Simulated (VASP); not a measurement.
# CdAu (P-6m2) in VASP: notebook, part 2 of 3

VASP 6.6.1. The steps go on from the part before.

## (3) Single point, PBEsol

This run uses another cell than the first one, of 18.39 Å³/atom.

INCAR

```
  ALGO = Normal
  EDIFF = 1E-6
  ENCUT = 630
  GGA = PS
  GGA_COMPAT = F
  ISIF = 2
  ISMEAR = 0
  LASPH = T
  LCHARG = T
  LELF = T
  LREAL = F
  LVHAR = T
  LWAVE = F
  NBANDS = 26
  NELM = 120
  PREC = Accurate
  SIGMA = 0.15
```

KPOINTS

```
k-points
0
Gamma
  18 18 10
```

POSCAR

```
CdAu
1.0
    3.0793000000      0.0000000000      0.0000000000
   -1.5396500000      2.6667520259      0.0000000000
    0.0000000000      0.0000000000      4.4788000000
Cd Au
1 1
Direct
    0.0000000000      0.0000000000      0.0000000000
    0.3333333333      0.6666666667      0.5000000000
```

Potentials or basis: VASP PAW PBE potentials, release 64 (Cd_sv_GW, Au_sv_GW).

On the command line:

```sh
cat potpaw_PBE.64/Cd_sv_GW/POTCAR potpaw_PBE.64/Au_sv_GW/POTCAR > POTCAR
mpirun -np 1 vasp_std > vasp.out
```

OUTCAR:

```text
EDIFF = 1E-6
   ENCUT = 630
   GGA = PS
   ISIF = 2
   ISMEAR = 0
   LASPH = T
   LREAL = F
   NELM = 120
   PREC = Accurate

 ion  position               nearest neighbor table
   1  0.000  0.000  0.000-   2 2.86   2 2.86   2 2.86   2 2.86   2 2.86   2 2.86
   2  0.333  0.667  0.500-   1 2.86   1 2.86   1 2.86   1 2.86   1 2.86   1 2.86

  LATTYP: Found a hexagonal cell.
 ALAT       =     3.0793000000
 C/A-ratio  =     1.4544864092

  Lattice vectors:

 A1 = (   3.0793000000,   0.0000000000,   0.0000000000)
 A2 = (  -1.5396500000,   2.6667520259,   0.0000000000)
 A3 = (   0.0000000000,   0.0000000000,   4.4788000000)

Analysis of symmetry for initial positions (statically):
=====================================================================
 Subroutine PRICEL returns:
 Original cell was already a primitive cell.

 Routine SETGRP: Setting up the symmetry group for a
 hexagonal supercell.

 Subroutine GETGRP returns: Found 12 space group operations
 (whereof 12 operations were pure point group operations)
 out of a pool of 24 trial point group operations.

The static configuration has the point symmetry D_3h.

Analysis of symmetry for dynamics (positions and initial velocities):
=====================================================================
 Subroutine PRICEL returns:
 Original cell was already a primitive cell.

 Routine SETGRP: Setting up the symmetry group for a
 hexagonal supercell.

 Subroutine GETGRP returns: Found 12 space group operations
 (whereof 12 operations were pure point group operations)
 out of a pool of 24 trial point group operations.

The dynamic configuration has the point symmetry D_3h.

 Subroutine INISYM returns: Found 12 space group operations
 (whereof 12 operations are pure point group operations),
 and found     1 'primitive' translations

----------------------------------------------------------------------------------------

                                     Primitive cell

  volume of cell :      36.7787

  direct lattice vectors                    reciprocal lattice vectors
     3.079300000  0.000000000  0.000000000     0.324749131  0.187493998  0.000000000
    -1.539650000  2.666752026  0.000000000     0.000000000  0.374987997  0.000000000
     0.000000000  0.000000000  4.478800000     0.000000000  0.000000000  0.223274091

  length of vectors
     3.079300000  3.079300000  4.478800000     0.374987997  0.374987997  0.223274091

  position of ions in fractional coordinates (direct lattice)
     0.000000000  0.000000000  0.000000000
     0.333333333  0.666666667  0.500000000

  ion indices of the primitive-cell ions
   primitive index   ion index
                 1           1
                 2           2

----------------------------------------------------------------------------------------

 KPOINTS: k-points

Automatic generation of k-mesh.
 Grid dimensions read from file:
 generate k-points for:   18   18   10

 Generating k-lattice:

  Cartesian coordinates                     Fractional coordinates (reciprocal lattice)
     0.018041618  0.010416333  0.000000000     0.055555556  0.000000000  0.000000000
     0.000000000  0.020832666  0.000000000     0.000000000  0.055555556  0.000000000
     0.000000000  0.000000000  0.022327409     0.000000000  0.000000000  0.100000000

  Length of vectors
     0.020832666  0.020832666  0.022327409

  Shift w.r.t. Gamma in fractional coordinates (k-lattice)
     0.000000000  0.000000000  0.000000000

 Subroutine IBZKPT returns following result:
 ===========================================

 Found    222 irreducible k-points:

 Following reciprocal coordinates:
            Coordinates               Weight
  0.000000  0.000000  0.000000      1.000000
  0.055556 -0.000000  0.000000      6.000000
  0.111111 -0.000000  0.000000      6.000000
  0.166667 -0.000000  0.000000      6.000000
  0.222222 -0.000000  0.000000      6.000000
  0.277778 -0.000000  0.000000      6.000000
[... 16 lines left out ...]
  0.333333  0.111111  0.000000     12.000000
  0.388889  0.111111  0.000000     12.000000
 [... further k-points ...]
   k-points           NKPTS =    222   k-points in BZ     NKDIM =    222   number of bands    NBANDS=     26
   number of dos      NEDOS =    301   number of ions     NIONS =      2
   total plane-waves  NPLWV =  31360
   dimension x,y,z NGX =    28 NGY =   28 NGZ =   40
   dimension x,y,z NGXF=    56 NGYF=   56 NGZF=   80
   ions per type =               1   1
   NGX,Y,Z   is equivalent  to a cutoff of  15.12, 15.12, 14.85 a.u.
   NGXF,Y,Z  is equivalent  to a cutoff of  30.23, 30.23, 29.69 a.u.
 SYSTEM =  unknown system
   PREC   = accura    normal or accurate (medium, high low for compatibility)
   ISTART =      0    job   : 0-new  1-cont  2-samecut
   ICHARG =      2    charge: 1-file 2-atom 10-const
   ISPIN  =      1    spin polarized calculation?
   LNONCOLLINEAR =      F non collinear calculations
   LSORBIT =      F    spin-orbit coupling
   LASPH  =      T    aspherical Exc in radial PAW
   ENCUT  =  630.0 eV  46.30 Ry    6.80 a.u.   6.30  6.30  9.17*2*pi/ulx,y,z
   NELM   =    120;   NELMIN=  2; NELMDL= -5     # of ELM steps
   EDIFF  = 0.1E-05   stopping-criterion for ELM
   LREAL  =      F    real-space projection
   EDIFFG = 0.1E-04   stopping-criterion for IOM
   NSW    =      0    number of steps for IOM
   IBRION =     -1    ionic relax: 0-MD 1-quasi-New 2-CG
   NFREE  =      0    steps in history (QN), initial steepest desc. (CG)
   ISIF   =      2    stress and relaxation
   ISYM   =      2    0-nonsym 1-usesym 2-fastsym
   POTIM  = 0.5000    time-step for ionic-motion
   TEBEG  =    0.0;   TEEND  =   0.0 temperature during run
   PSTRESS=    0.0 pullay stress
   NELECT =      39.0000    total number of electrons
   NUPDOWN=      -1.0000    fix difference up-down
   EMIN   =  10.00;   EMAX   =-10.00  energy-range for DOS
   EFERMI =   0.00;   METHOD = LEGACY
   ISMEAR =     0;   SIGMA  =   0.15  broadening in eV -4-tet -1-fermi 0-gaus
   EFERMI_NEDOS =   21; number of points for ismear=-14 and -15
   IALGO  =     38    algorithm
   IMIX   =      4    mixing-type and parameters
     AMIX     =   0.40;   BMIX     =  1.00
     AMIX_MAG =   1.60;   BMIX_MAG =  1.00
  volume/ion in A,a.u.               =      18.39       124.10
  Fermi-wavevector in a.u.,A,eV,Ry     =   1.669415  3.154737 37.918700  2.786946
  Thomas-Fermi vector in A             =   2.755092
   LORBIT       =      0    0 simple, 1 ext, 2 COOP (PROOUT), +10 PAW based schemes
   GGA     = PS    functional components
   LHFCALC =     F    Hartree Fock is set to
   AEXX    =    0.0000 exact exchange contribution
   IVDW    =     0    specifies the selected vdW correction
   LEPSILON=     F    determine dielectric tensor
   LRPA    =     F    only Hartree local field effects (RPA)
 non-spin polarized calculation
 Gauss-broadening in eV      SIGMA  =   0.15
  energy-cutoff  :      630.00
  volume of cell :       36.78
 maximum number of plane-waves:      1350
 NGX is ok and might be reduce to    28
   NGX = 13   NGY = 13   NGZ = 19

 number of electron      38.9999990 magnetization

 Free energy of the ion-electron system (eV)
  ---------------------------------------------------
  ext. energy  EPLUGINS =         0.00000000
  ---------------------------------------------------
  free energy    TOTEN  =        -4.83333622 eV

  energy without entropy =       -4.82677163  energy(sigma->0) =       -4.83005393

 E-fermi :   7.8005     XC(G=0): -12.7094

 val. band max:        7.7811350894   @ k =   0.3333   0.3333   0.2000
 cond. band min:       7.8083725954   @ k =   0.3889   0.2222   0.5000
 fundamental gap:      0.0272375059
 Fermi energy:         7.8005278408

 k-point     1 :       0.0000    0.0000    0.0000
  band No.  band energies     occupation
      1     -98.1092      2.00000
      2     -94.9442      2.00000
      3     -56.0148      2.00000
      4     -56.0148      2.00000
      5     -55.9953      2.00000
      6     -49.4580      2.00000
[... 18 lines left out ...]
     25      23.2052      0.00000
     26      24.3116      0.00000
[... 644 lines left out ...]
      4     -56.0261      2.00000
      5     -55.9911      2.00000
      6     -49.4506      2.00000
[... 18 lines left out ...]
     25      17.8576      0.00000
     26      20.9314      0.00000

 [... further k-points ...]

------------------------ aborting loop because EDIFF is reached ----------------------------------------

  FORCE on cell =-STRESS in cart. coord.  units (eV):
  Direction    XX          YY          ZZ          XY          YZ          ZX
  --------------------------------------------------------------------------------------
  -------------------------------------------------------------------------------------
  Total       -0.0838699     -0.0838699      0.1972860      0.0000000      0.0000000      0.0000000
  in kB       -3.6535961     -3.6535961      8.5942990      0.0000000      0.0000000      0.0000000
  external PRESSURE =       0.4290356 kB  Pullay stress =       0.0000000 kB

 VOLUME and BASIS-vectors are now :
 -----------------------------------------------------------------------------
  energy-cutoff  :      630.00
  volume of cell :       36.78
      direct lattice vectors                 reciprocal lattice vectors
     3.079300000  0.000000000  0.000000000     0.324749131  0.187493998  0.000000000
    -1.539650000  2.666752026  0.000000000     0.000000000  0.374987997  0.000000000
     0.000000000  0.000000000  4.478800000     0.000000000  0.000000000  0.223274091

 POSITION                                       TOTAL-FORCE (eV/Angst)
 -----------------------------------------------------------------------------------
      0.00000      0.00000      0.00000         0.000000      0.000000      0.000000
     -0.00000      1.77783      2.23940        -0.000000      0.000000      0.000000
 -----------------------------------------------------------------------------------
    total drift:                                0.000001     -0.000000     -0.000000

  FREE ENERGIE OF THE ION-ELECTRON SYSTEM (eV)
  ---------------------------------------------------
  free  energy   TOTEN  =        -4.8333362220 eV

  energy  without entropy=       -4.8267716302  energy(sigma->0) =       -4.83005393
```

Run time: 2.4 min. Hardware: 1 thread of Intel Xeon 6975P-C (Granite Rapids), shared host; peak memory 0.45 GiB.

Results:

```yaml
Free_energy: -4.8333 eV
Pressure: 0.0 GPa
Band_gap_on_the_k_mesh: zero (an odd number of electrons rules out a gap without spin polarisation)
```

Levels at points of the mesh, in eV from the Fermi level:
| k point | band 17 | band 18 | band 19 | band 20 | band 21 | band 22 | band 23 | band 24 |
| --- | --- | --- | --- | --- | --- | --- | --- | --- |
| (0.00, 0.00, 0.00) | -4.42 | -3.45 | -3.45 | -1.00 | 2.53 | 12.97 | 13.68 | 13.68 |
| (0.50, 0.00, 0.00) | -3.52 | -2.58 | -2.35 | -0.47 | 5.42 | 5.66 | 6.91 | 7.13 |
| (0.00, 0.00, 0.50) | -4.27 | -4.27 | -3.49 | -3.49 | 10.88 | 11.99 | 13.24 | 13.27 |
| (0.50, 0.00, 0.50) | -3.68 | -2.57 | -1.50 | -0.53 | 1.56 | 2.17 | 10.35 | 10.90 |

Caveat: the PAW data sets were made with another functional, which shifts forces and pressure a little; spin-orbit coupling is left out, which moves the levels of the heavy elements.

## (4) Single point, PBEsol

This run uses another cell than the first one, of 17.96 Å³/atom.

Edit INCAR of step 3 so:

```diff
@@ -8,6 +8,4 @@
   LASPH = T
-  LCHARG = T
-  LELF = T
+  LCHARG = F
   LREAL = F
-  LVHAR = T
   LWAVE = F
```

KPOINTS is that of step 3.

POSCAR

```
CdAu
1.0
    3.1298000000      0.0000000000      0.0000000000
   -1.5649000000      2.7104863088      0.0000000000
    0.0000000000      0.0000000000      4.2334000000
Cd Au
1 1
Direct
    0.0000000000      0.0000000000      0.0000000000
    0.3333333333      0.6666666667      0.5000000000
```

On the command line:

```sh
cat potpaw_PBE.64/Cd_sv_GW/POTCAR potpaw_PBE.64/Au_sv_GW/POTCAR > POTCAR
mpirun -np 1 vasp_std > vasp.out
```

Run time: 2.1 min. Hardware: 1 thread of Intel Xeon 6975P-C (Granite Rapids), shared host; peak memory 0.45 GiB.

Results (log left out):

```yaml
Free_energy: -4.7742 eV
Pressure: 5.4 GPa
Band_gap_on_the_k_mesh: zero (an odd number of electrons rules out a gap without spin polarisation)
```

Stress tensor (GPa, compression positive):
```
3.35 0.00 0.00
0.00 3.35 0.00
0.00 0.00 9.64
```

Levels at points of the mesh, in eV from the Fermi level:
| k point | band 18 | band 19 | band 20 | band 21 | band 22 | band 23 |
| --- | --- | --- | --- | --- | --- | --- |
| (0.00, 0.00, 0.00) | -3.61 | -3.61 | -0.35 | 3.80 | 12.57 | 12.93 |
| (0.50, 0.00, 0.00) | -2.81 | -2.65 | -0.76 | 6.23 | 6.26 | 6.48 |
| (0.00, 0.00, 0.50) | -4.29 | -3.66 | -3.66 | 12.16 | 12.73 | 13.57 |
| (0.50, 0.00, 0.50) | -2.79 | -1.54 | -0.66 | 1.42 | 2.54 | 10.34 |

Caveat: the stress differs along the axes, from 3 to 10 GPa; the PAW data sets were made with another functional, which shifts forces and pressure a little; spin-orbit coupling is left out, which moves the levels of the heavy elements.

## (5) Single point, PBEsol

This run uses another cell than the first one, of 16.50 Å³/atom.

INCAR

```
ALGO = Fast
EDIFF = 1E-6
ENCUT = 520
GGA = PS
ISIF = 2
ISMEAR = 0
LASPH = T
LCHARG = T
LELF = T
LREAL = F
LVHAR = T
LWAVE = F
NBANDS = 18
NELM = 100
PREC = Accurate
SIGMA = 0.15
```

KPOINTS is that of step 4.

POSCAR

```
CdAu
1.0
    2.8774000000      0.0000000000      0.0000000000
   -1.4387000000      2.4919014968      0.0000000000
    0.0000000000      0.0000000000      4.6015363125
Cd Au
1 1
Direct
    0.0000000000      0.0000000000      0.0000000000
    0.3333333333      0.6666666667      0.5000000000
```

Potentials or basis: VASP PAW PBE potentials, release 64 (Cd, Au).

On the command line:

```sh
cat potpaw_PBE.64/Cd/POTCAR potpaw_PBE.64/Au/POTCAR > POTCAR
mpirun -np 1 vasp_std > vasp.out
```

Run time: 2.6 min. Hardware: 1 thread of Intel Xeon 8259CL, shared host; peak memory 0.27 GiB.

The run converged. Its results:

| Quantity | Value |
| --- | --- |
| Free energy | -5.1912 eV |
| Pressure | 15.6 GPa |
| Band gap on the k mesh | zero (an odd number of electrons rules out a gap without spin polarisation) |

Stress tensor (GPa, compression positive):
```
16.34  0.00  0.00
 0.00 16.34  0.00
 0.00  0.00 14.19
```

Levels at points of the mesh, in eV from the Fermi level:
| k point | band 9 | band 10 | band 11 | band 12 | band 13 | band 14 | band 15 | band 16 |
| --- | --- | --- | --- | --- | --- | --- | --- | --- |
| (0.00, 0.00, 0.00) | -5.02 | -3.58 | -3.58 | -2.33 | 1.55 | 13.89 | 16.23 | 16.23 |
| (0.50, 0.00, 0.00) | -3.81 | -2.42 | -2.32 | 0.00 | 4.84 | 5.39 | 6.85 | 8.50 |
| (0.00, 0.00, 0.50) | -4.91 | -4.91 | -3.61 | -3.61 | 9.28 | 10.62 | 13.98 | 14.76 |
| (0.50, 0.00, 0.50) | -4.03 | -2.42 | -1.89 | -0.82 | 2.32 | 2.39 | 11.61 | 12.09 |

Caveat: the cell stands under pressure; the PAW data sets were made with another functional, which shifts forces and pressure a little; spin-orbit coupling is left out, which moves the levels of the heavy elements.

(Continued in part 3 of 3.)

The gap in the log of VASP goes by the Fermi energy; the results here count the filled bands.